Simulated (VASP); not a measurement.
**LuAs under changes of volume**

One of the cells (23.320 Å³/atom); the others are scaled copies at fixed shape and fractional positions:

```xyz
2
Lattice="0.0000 2.8570 2.8570 2.8570 0.0000 2.8570 2.8570 2.8570 0.0000" Properties=species:S:1:pos:R:3 pbc="T T T"
Lu    2.8570    2.8570    2.8570
As    0.0000    0.0000    0.0000
```

The cell is a database's computed one.

- Program: VASP 6.6.1
- Functional: PBE
- Potentials or basis: VASP PAW PBE potentials, release 64 (Lu, As)
- Cutoff: 520 eV
- k mesh: 8 × 8 × 8
- Occupations: fermi-dirac, width 0.05 eV
- Spin: no spin polarisation

```tsv
volume (Å³/atom)	energy over the lowest point (meV/atom)	pressure (GPa)
21.491	?	?
21.948	18.75	5.0
22.405	7.33	3.0
23.320	0.00	-0.4
23.777	3.13	-1.8
24.234	10.20	-3.2
```

Problem. What does the run at 21.491 Å³/atom give?

Solution. Energy over the lowest point 36.06 meV/atom; pressure 7.1 GPa.

Worked out: A Birch-Murnaghan fit of order 3 (a polynomial in V^(-2/3)) to the other rows has its minimum at 23.22 Å³/atom with B0 = V·E''(V) = 79 GPa and B' = 4.1. It gives 36.09 meV/atom at 21.491 Å³/atom, against the run's 36.06, and -dE/dV = 7.2 GPa, against 7.1.

Energies are extrapolated to zero smearing.

Run times: 6 timed runs behind this (PBE equation of state; inputs of 2 atoms) took 32 to 42 s of wall time each (median 34 s), on one MPI rank of Intel Xeon Platinum 8488C (Sapphire Rapids). Launch command: `mpirun -np 1 vasp_std > vasp.out`. The hosts were shared, so the times are rough.
